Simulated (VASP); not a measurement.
# Ta3Ru (I4mm) in VASP: notebook, part 2 of 2

VASP 6.6.1. The steps go on from the part before.

## 4. Single point, PBEsol (atom 3 (Ta) moved -0.060 Å along Cartesian [0 1 0])

INCAR

```
SYSTEM = Ta3Ru
ALGO = Fast ; EDIFF = 1E-6
ENCUT = 520 ; GGA = PS
ISIF = 2 ; ISMEAR = 0
LASPH = .True. ; LCHARG = .False.
LREAL = .False. ; LWAVE = .False.
NBANDS = 32 ; NELM = 80
PREC = Accurate ; SIGMA = 0.15
```

KPOINTS

```
k-points
0
Gamma
  14 14 14
  0 0 0
```

POSCAR

```
Ta3Ru
1.0
    0.0000000000      3.1961400299      3.1961400299
    3.1961400299      0.0000000000      3.1961400299
    3.1961400299      3.1961400299      0.0000000000
Ta Ru
3 1
Direct
    0.2500000000      0.2500000000      0.2500000000
    0.7500000000      0.7500000000      0.7500000000
    0.4906136778      0.5093863222      0.4906136778
    0.0000000000      0.0000000000      0.0000000000
```

Potentials or basis: VASP PAW PBE potentials, release 64 (Ta_pv, Ru_pv).

The run is started by

```bash
cat potpaw_PBE.64/Ta_pv/POTCAR potpaw_PBE.64/Ru_pv/POTCAR > POTCAR
mpirun -np 1 vasp_std > vasp.out
```

OUTCAR:

```text
SYSTEM = Ta3Ru
   EDIFF = 1E-6
   ENCUT = 520
   GGA = PS
   ISIF = 2
   ISMEAR = 0
   LASPH = .True.
   LREAL = .False.
   NELM = 80
   PREC = Accurate

 ion  position               nearest neighbor table
   1  0.250  0.250  0.250-   3 2.73   3 2.73   4 2.77   4 2.77   4 2.77   4 2.77   3 2.80   3 2.80
                             2 3.20   2 3.20   2 3.20   2 3.20   2 3.20   2 3.20
   2  0.750  0.750  0.750-   3 2.73   3 2.73   4 2.77   4 2.77   4 2.77   4 2.77   3 2.80   3 2.80
                             1 3.20   1 3.20   1 3.20   1 3.20   1 3.20   1 3.20
   3  0.491  0.509  0.491-   1 2.73   1 2.73   2 2.73   2 2.73   1 2.80   2 2.80   1 2.80   2 2.80
                             4 3.14   4 3.20   4 3.20   4 3.20   4 3.20   4 3.26
   4  0.000  0.000  0.000-   2 2.77   2 2.77   2 2.77   1 2.77   1 2.77   1 2.77   2 2.77   1 2.77
                             3 3.14   3 3.20   3 3.20   3 3.20   3 3.20   3 3.26

  LATTYP: Found a face centered cubic cell.
 ALAT       =     6.3922800598

  Lattice vectors:

 A1 = (   0.0000000000,   3.1961400299,   3.1961400299)
 A2 = (   3.1961400299,   0.0000000000,   3.1961400299)
 A3 = (   3.1961400299,   3.1961400299,   0.0000000000)

Analysis of symmetry for initial positions (statically):
[... 173 lines left out ...]
  ext. energy  EPLUGINS =         0.00000000
  ---------------------------------------------------
  free energy    TOTEN  =       -48.66141660 eV

  energy without entropy =      -48.63559202  energy(sigma->0) =      -48.64850431

 E-fermi :   7.3346     XC(G=0): -13.2332

 val. band max:        7.3333594116   @ k =  -0.3571   0.4286   0.0714
 cond. band min:       7.3411135713   @ k =   0.2857   0.0714   0.4286
 fundamental gap:      0.0077541597
 Fermi energy:         7.3346142367

 k-point     1 :       0.0000    0.0000    0.0000
  band No.  band energies     occupation
      1     -35.4120      2.00000
      2     -35.4117      2.00000
      3     -35.4117      2.00000
      4     -26.8055      2.00000
      5     -26.8055      2.00000
      6     -26.7711      2.00000
[... 829 lines left out ...]
     31      11.6261      0.00000
     32      11.8659      0.00000

 [... further k-points ...]
[... 5 lines left out ...]
  --------------------------------------------------------------------------------------
  -------------------------------------------------------------------------------------
  Total        0.2047248      0.1906668      0.2047248     -0.0000000      0.0000000      0.0000000
  in kB        5.0231219      4.6781948      5.0231219     -0.0000000      0.0000000      0.0000000
  external PRESSURE =       4.9081462 kB  Pullay stress =       0.0000000 kB

 VOLUME and BASIS-vectors are now :
 -----------------------------------------------------------------------------
  energy-cutoff  :      520.00
  volume of cell :       65.30
      direct lattice vectors                 reciprocal lattice vectors
     0.000000000  3.196140030  3.196140030    -0.156438703  0.156438703  0.156438703
     3.196140030  0.000000000  3.196140030     0.156438703 -0.156438703  0.156438703
     3.196140030  3.196140030  0.000000000     0.156438703  0.156438703 -0.156438703

 POSITION                                       TOTAL-FORCE (eV/Angst)
 -----------------------------------------------------------------------------------
      1.59807      1.59807      1.59807        -0.000000     -0.399791     -0.000000
      4.79421      4.79421      4.79421         0.000000     -0.399791      0.000000
      3.19614      3.13614      3.19614         0.000000      1.030607      0.000000
      0.00000      0.00000      0.00000         0.000000     -0.231024      0.000000
 -----------------------------------------------------------------------------------
    total drift:                               -0.000000      0.000068     -0.000000

  FREE ENERGIE OF THE ION-ELECTRON SYSTEM (eV)
  ---------------------------------------------------
  free  energy   TOTEN  =       -48.6614165956 eV

  energy  without entropy=      -48.6355920151  energy(sigma->0) =      -48.64850431
```

stdout:

```text
POSCAR found type information on POSCAR TaRu
 POSCAR found :  2 types and       4 ions
 scaLAPACK will be used
 -----------------------------------------------------------------------------
|                                                                             |
|                                                                             |
|     You enforced a specific xc type in the INCAR file but a different       |
|     I HOPE YOU KNOW WHAT YOU ARE DOING!                                     |
|                                                                             |
 -----------------------------------------------------------------------------

 LDA part: xc-table for (Slater+PW92), standard interpolation
 POSCAR, INCAR and KPOINTS ok, starting setup
 FFT: planning ... GRIDC
 FFT: planning ... GRID_SOFT
 FFT: planning ... GRID
 WAVECAR not read
 entering main loop
WARNING in EDDRMM: call to ZHEGV failed, returncode =   8  4     32
WARNING in EDDRMM: call to ZHEGV failed, returncode =   8  4     32
```

Wall time 16 min (1 thread of Oxide Virtual Turin-like, shared host); peak memory 0.51 GiB.

What came out:

| Quantity | Value |
| --- | --- |
| Free energy | -48.6614 eV |
| Pressure | 0.5 GPa |
| Largest force | 1.031 eV/Å |

Forces on the atoms (eV/Å):
```
Ta   0.000 -0.400  0.000
Ta   0.000 -0.400  0.000
Ta   0.000  1.031  0.000
Ru   0.000 -0.231  0.000
```

Caveat: the cell differs from its parent crystal (atom 3 (Ta) moved -0.060 Å along Cartesian [0 1 0]); the PAW data sets were made with another functional, which shifts forces and pressure a little; spin-orbit coupling is left out, which moves the levels of the heavy elements.
